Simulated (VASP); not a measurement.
# Ca2Zn (P4_2/mnm) in VASP: a series of runs

The runs below take Ca2Zn through single point, with r2SCAN, PBEsol.

Everything below comes from runs of VASP 6.6.1. Logs are shortened: lines on timing, memory, paths and dates and some standing lists are left out, and cuts for length are marked.

**1. The cell of the first run**

The structure is tetragonal, space group P4_2/mnm (No. 136). Conventional cell: a = 7.389 Å, b = 7.389 Å, c = 3.961 Å, α = 90.00°, β = 90.00°, γ = 90.00°. Within 3.9 Å of Ca (site symmetry m2m) lie 3 Zn at 2.97 to 3.00 Å. Zn (site symmetry mmm) has 6 Ca at 2.97 to 3.00 Å within 3.9 Å.

**2. Single point, r2SCAN**

POSCAR

```
Ca2Zn
1.0
    7.3889356981      0.0000000000      0.0000000000
    0.0000000000      7.3889356981      0.0000000000
    0.0000000000      0.0000000000      3.9608228173
Ca Zn
4 2
Direct
    0.2838585788      0.2838585788      0.0000000000
    0.7161414212      0.7161414212      0.0000000000
    0.2161414212      0.7838585788      0.5000000000
    0.7838585788      0.2161414212      0.5000000000
    0.0000000000      0.0000000000      0.0000000000
    0.5000000000      0.5000000000      0.5000000000
```

INCAR.step1

```
SYSTEM = Ca2Zn
ALGO = Normal
EDIFF = 1E-4
ENCUT = 520
GGA = PE
ISMEAR = 1
LASPH = .True.
LCHARG = .False.
LREAL = .False.
LWAVE = .True.
NBANDS = 41
NELM = 100
PREC = Accurate
SIGMA = 0.15
```

INCAR.step2

```
SYSTEM = Ca2Zn
ALGO = Normal
EDIFF = 1E-7
ENCUT = 520
ISIF = 2
ISMEAR = 1
ISTART = 1
LASPH = .True.
LCHARG = .False.
LMIXTAU = .True.
LREAL = .False.
LWAVE = .False.
METAGGA = R2SCAN
NBANDS = 41
NELM = 100
PREC = Accurate
SIGMA = 0.15
```

KPOINTS

```
k-points
0
Gamma
  3 3 5
  0 0 0
```

Potentials or basis: VASP PAW PBE potentials, release 64 (Ca_sv, Zn).

Started as:

```bash
$ cat potpaw_PBE.64/Ca_sv/POTCAR potpaw_PBE.64/Zn/POTCAR > POTCAR
$ cp INCAR.step1 INCAR
$ mpirun -np 1 vasp_std > vasp.out
$ cp INCAR.step2 INCAR
$ mpirun -np 1 vasp_std > vasp.out
```

OUTCAR:

```text
SYSTEM = Ca2Zn
   EDIFF = 1E-7
   ENCUT = 520
   ISIF = 2
   ISMEAR = 1
   ISTART = 1
   LASPH = .True.
   LREAL = .False.
   METAGGA = R2SCAN
   NELM = 100
   PREC = Accurate

 ion  position               nearest neighbor table
   1  0.284  0.284  0.000-   5 2.97   6 3.00   6 3.00
   2  0.716  0.716  0.000-   5 2.97   6 3.00   6 3.00
   3  0.216  0.784  0.500-   6 2.97   5 3.00   5 3.00
   4  0.784  0.216  0.500-   6 2.97   5 3.00   5 3.00
   5  0.000  0.000  0.000-   1 2.97   2 2.97   3 3.00   4 3.00   3 3.00   4 3.00
   6  0.500  0.500  0.500-   3 2.97   4 2.97   1 3.00   2 3.00   1 3.00   2 3.00

  LATTYP: Found a simple tetragonal cell.
 ALAT       =     7.3889356981
 C/A-ratio  =     0.5360478124

  Lattice vectors:

 A1 = (   7.3889356981,   0.0000000000,   0.0000000000)
 A2 = (   0.0000000000,   7.3889356981,   0.0000000000)
 A3 = (   0.0000000000,   0.0000000000,   3.9608228173)

Analysis of symmetry for initial positions (statically):
=====================================================================
 Subroutine PRICEL returns:
 Original cell was already a primitive cell.

 Routine SETGRP: Setting up the symmetry group for a
 simple tetragonal supercell.

 Subroutine GETGRP returns: Found 16 space group operations
 (whereof  8 operations were pure point group operations)
 out of a pool of 16 trial point group operations.

The static configuration has the point symmetry D_2h.
 The point group associated with its full space group is D_4h.

Analysis of symmetry for dynamics (positions and initial velocities):
=====================================================================
 Subroutine PRICEL returns:
 Original cell was already a primitive cell.

 Routine SETGRP: Setting up the symmetry group for a
 simple tetragonal supercell.

 Subroutine GETGRP returns: Found 16 space group operations
 (whereof  8 operations were pure point group operations)
 out of a pool of 16 trial point group operations.

The dynamic configuration has the point symmetry D_2h.
 The point group associated with its full space group is D_4h.

 Subroutine INISYM returns: Found 16 space group operations
 (whereof  8 operations are pure point group operations),
 and found     1 'primitive' translations

----------------------------------------------------------------------------------------

                                     Primitive cell

  volume of cell :     216.2466

  direct lattice vectors                    reciprocal lattice vectors
     7.388935698  0.000000000  0.000000000     0.135337488  0.000000000  0.000000000
     0.000000000  7.388935698  0.000000000     0.000000000  0.135337488  0.000000000
     0.000000000  0.000000000  3.960822817     0.000000000  0.000000000  0.252472793

  length of vectors
     7.388935698  7.388935698  3.960822817     0.135337488  0.135337488  0.252472793

  position of ions in fractional coordinates (direct lattice)
     0.283858579  0.283858579  0.000000000
     0.716141421  0.716141421  0.000000000
     0.216141421  0.783858579  0.500000000
     0.783858579  0.216141421  0.500000000
     0.000000000  0.000000000  0.000000000
     0.500000000  0.500000000  0.500000000

  ion indices of the primitive-cell ions
   primitive index   ion index
                 1           1
                 2           2
                 3           3
                 4           4
                 5           5
                 6           6

----------------------------------------------------------------------------------------

 KPOINTS: k-points

Automatic generation of k-mesh.
 Grid dimensions read from file:
 generate k-points for:    3    3    5

 Generating k-lattice:

  Cartesian coordinates                     Fractional coordinates (reciprocal lattice)
     0.045112496  0.000000000  0.000000000     0.333333333  0.000000000  0.000000000
     0.000000000  0.045112496  0.000000000     0.000000000  0.333333333  0.000000000
     0.000000000  0.000000000  0.050494559     0.000000000  0.000000000  0.200000000

  Length of vectors
     0.045112496  0.045112496  0.050494559

  Shift w.r.t. Gamma in fractional coordinates (k-lattice)
     0.000000000  0.000000000  0.000000000

 Subroutine IBZKPT returns following result:
 ===========================================

 Found      9 irreducible k-points:

 Following reciprocal coordinates:
            Coordinates               Weight
  0.000000  0.000000  0.000000      1.000000
  0.333333  0.000000  0.000000      4.000000
  0.333333  0.333333  0.000000      4.000000
  0.000000  0.000000  0.200000      2.000000
  0.333333  0.000000  0.200000      8.000000
  0.333333  0.333333  0.200000      8.000000
  0.000000  0.000000  0.400000      2.000000
  0.333333  0.000000  0.400000      8.000000
  0.333333  0.333333  0.400000      8.000000
   k-points           NKPTS =      9   k-points in BZ     NKDIM =      9   number of bands    NBANDS=     41
   number of dos      NEDOS =    301   number of ions     NIONS =      6
   total plane-waves  NPLWV =  94080
   dimension x,y,z NGX =    56 NGY =   56 NGZ =   30
   dimension x,y,z NGXF=   112 NGYF=  112 NGZF=   60
   ions per type =               4   2
   NGX,Y,Z   is equivalent  to a cutoff of  12.60, 12.60, 12.59 a.u.
   NGXF,Y,Z  is equivalent  to a cutoff of  25.20, 25.20, 25.18 a.u.
 SYSTEM =  Ca2Zn
   PREC   = accura    normal or accurate (medium, high low for compatibility)
   ISTART =      1    job   : 0-new  1-cont  2-samecut
   ICHARG =      0    charge: 1-file 2-atom 10-const
   ISPIN  =      1    spin polarized calculation?
   LNONCOLLINEAR =      F non collinear calculations
   LSORBIT =      F    spin-orbit coupling
   LASPH  =      T    aspherical Exc in radial PAW
   ENCUT  =  520.0 eV  38.22 Ry    6.18 a.u.  13.74 13.74  7.36*2*pi/ulx,y,z
   NELM   =    100;   NELMIN=  2; NELMDL=  0     # of ELM steps
   EDIFF  = 0.1E-06   stopping-criterion for ELM
   LREAL  =      F    real-space projection
   EDIFFG = 0.1E-05   stopping-criterion for IOM
   NSW    =      0    number of steps for IOM
   IBRION =     -1    ionic relax: 0-MD 1-quasi-New 2-CG
   NFREE  =      0    steps in history (QN), initial steepest desc. (CG)
   ISIF   =      2    stress and relaxation
   ISYM   =      2    0-nonsym 1-usesym 2-fastsym
   POTIM  = 0.5000    time-step for ionic-motion
   TEBEG  =    0.0;   TEEND  =   0.0 temperature during run
   PSTRESS=    0.0 pullay stress
   NELECT =      64.0000    total number of electrons
   NUPDOWN=      -1.0000    fix difference up-down
   EMIN   =  10.00;   EMAX   =-10.00  energy-range for DOS
   EFERMI =   0.00;   METHOD = LEGACY
   ISMEAR =     1;   SIGMA  =   0.15  broadening in eV -4-tet -1-fermi 0-gaus
   EFERMI_NEDOS =   21; number of points for ismear=-14 and -15
   IALGO  =     38    algorithm
   IMIX   =      4    mixing-type and parameters
     AMIX     =   0.40;   BMIX     =  1.00
     AMIX_MAG =   1.60;   BMIX_MAG =  1.00
  volume/ion in A,a.u.               =      36.04       243.22
  Fermi-wavevector in a.u.,A,eV,Ry     =   1.090984  2.061661 16.194284  1.190246
  Thomas-Fermi vector in A             =   2.227220
   LORBIT       =      0    0 simple, 1 ext, 2 COOP (PROOUT), +10 PAW based schemes
   METAGGA = R2SCAN    functional components
   LHFCALC =     F    Hartree Fock is set to
   AEXX    =    0.0000 exact exchange contribution
   IVDW    =     0    specifies the selected vdW correction
   LEPSILON=     F    determine dielectric tensor
   LRPA    =     F    only Hartree local field effects (RPA)
 non-spin polarized calculation
 Methfessel and Paxton  Order N= 1 SIGMA  =   0.15
  energy-cutoff  :      520.00
  volume of cell :      216.25
 maximum number of plane-waves:      5879
 NGX is ok and might be reduce to    56
   NGX = 27   NGY = 27   NGZ = 15

 number of electron      64.0000037 magnetization

 Free energy of the ion-electron system (eV)
  ---------------------------------------------------
  ext. energy  EPLUGINS =         0.00000000
  ---------------------------------------------------
  free energy    TOTEN  =       -46.08509156 eV

  energy without entropy =      -46.06908037  energy(sigma->0) =      -46.07975449

 E-fermi :   1.6673     XC(G=0):  -8.4907

 val. band max:        1.6395053367   @ k =   0.3333   0.0000   0.4000
 cond. band min:       1.6721170215   @ k =   0.3333   0.3333   0.0000
 fundamental gap:      0.0326116848
 Fermi energy:         1.6672844488

 k-point     1 :       0.0000    0.0000    0.0000
  band No.  band energies     occupation
      1     -42.0320      2.00000
      2     -42.0281      2.00000
      3     -42.0281      2.00000
      4     -42.0251      2.00000
      5     -22.2109      2.00000
      6     -22.1883      2.00000
[... 33 lines left out ...]
     40       4.4403     -0.00000
     41       4.7350      0.00000

 k-point     2 :       0.3333    0.0000    0.0000
  band No.  band energies     occupation
      1     -42.0310      2.00000
      2     -42.0290      2.00000
      3     -42.0273      2.00000
      4     -42.0258      2.00000
      5     -22.2043      2.00000
      6     -22.1932      2.00000
[... 33 lines left out ...]
     40       4.2382     -0.00000
     41       4.3176     -0.00000

 k-point     3 :       0.3333    0.3333    0.0000
  band No.  band energies     occupation
      1     -42.0301      2.00000
      2     -42.0284      2.00000
      3     -42.0281      2.00000
      4     -42.0266      2.00000
      5     -22.1969      2.00000
      6     -22.1862      2.00000
[... 33 lines left out ...]
     40       4.0698     -0.00000
     41       4.1688     -0.00000

 k-point     4 :       0.0000    0.0000    0.2000
  band No.  band energies     occupation
      1     -42.0299      2.00000
      2     -42.0267      2.00000
      3     -42.0267      2.00000
      4     -42.0243      2.00000
      5     -22.2032      2.00000
      6     -22.1838      2.00000
[... 165 lines left out ...]
     40       3.6117     -0.00000
     41       4.5252     -0.00000

 k-point     8 :       0.3333    0.0000    0.4000
  band No.  band energies     occupation
      1     -42.0255      2.00000
      2     -42.0248      2.00000
      3     -42.0242      2.00000
      4     -42.0239      2.00000
      5     -22.1878      2.00000
      6     -22.1840      2.00000
[... 33 lines left out ...]
     40       3.8173     -0.00000
     41       4.6592     -0.00000

 k-point     9 :       0.3333    0.3333    0.4000
  band No.  band energies     occupation
      1     -42.0252      2.00000
      2     -42.0247      2.00000
      3     -42.0244      2.00000
      4     -42.0241      2.00000
      5     -22.1921      2.00000
      6     -22.1917      2.00000
[... 33 lines left out ...]
     40       4.0047     -0.00000
     41       4.3196     -0.00000

------------------------ aborting loop because EDIFF is reached ----------------------------------------

  FORCE on cell =-STRESS in cart. coord.  units (eV):
  Direction    XX          YY          ZZ          XY          YZ          ZX
  --------------------------------------------------------------------------------------
  -------------------------------------------------------------------------------------
  Total        0.1275184      0.1275184      0.1401881     -0.0000000      0.0000000      0.0000000
  in kB        0.9447878      0.9447878      1.0386577     -0.0000000      0.0000000      0.0000000
  external PRESSURE =       0.9760777 kB  Pullay stress =       0.0000000 kB

 VOLUME and BASIS-vectors are now :
 -----------------------------------------------------------------------------
  energy-cutoff  :      520.00
  volume of cell :      216.25
      direct lattice vectors                 reciprocal lattice vectors
     7.388935698  0.000000000  0.000000000     0.135337488  0.000000000  0.000000000
     0.000000000  7.388935698  0.000000000     0.000000000  0.135337488  0.000000000
     0.000000000  0.000000000  3.960822817     0.000000000  0.000000000  0.252472793

 POSITION                                       TOTAL-FORCE (eV/Angst)
 -----------------------------------------------------------------------------------
      2.09741      2.09741      0.00000        -0.003292     -0.003292     -0.000000
      5.29152      5.29152      0.00000         0.003292      0.003292      0.000000
      1.59706      5.79188      1.98041         0.003292     -0.003292     -0.000000
      5.79188      1.59706      1.98041        -0.003292      0.003292      0.000000
      0.00000      0.00000      0.00000         0.000000     -0.000000     -0.000000
      3.69447      3.69447      1.98041         0.000000     -0.000000     -0.000000
 -----------------------------------------------------------------------------------
    total drift:                               -0.000000      0.000000     -0.000000

  FREE ENERGIE OF THE ION-ELECTRON SYSTEM (eV)
  ---------------------------------------------------
  free  energy   TOTEN  =       -46.0850915562 eV

  energy  without entropy=      -46.0690803707  energy(sigma->0) =      -46.07975449
```

It took 3.7 min on 1 thread of Intel Xeon Platinum 8375C at 2.90GHz (Ice Lake), shared host; peak memory 0.36 GiB.

Results:

| Quantity | Value |
| --- | --- |
| Free energy | -46.0851 eV |
| Pressure | 0.1 GPa |
| Largest force | 0.005 eV/Å |
| Band gap on the k mesh | zero (band 32 reaches 1.77 eV, above the bottom of band 33 at 1.64 eV) |

Forces on the atoms (eV/Å):
```
Ca  -0.003 -0.003  0.000
Ca   0.003  0.003  0.000
Ca   0.003 -0.003  0.000
Ca  -0.003  0.003  0.000
Zn   0.000  0.000  0.000
Zn   0.000  0.000  0.000
```

Caveat: the PAW data sets were made with another functional, which shifts forces and pressure a little.

(Continued in part 2 of 2.)
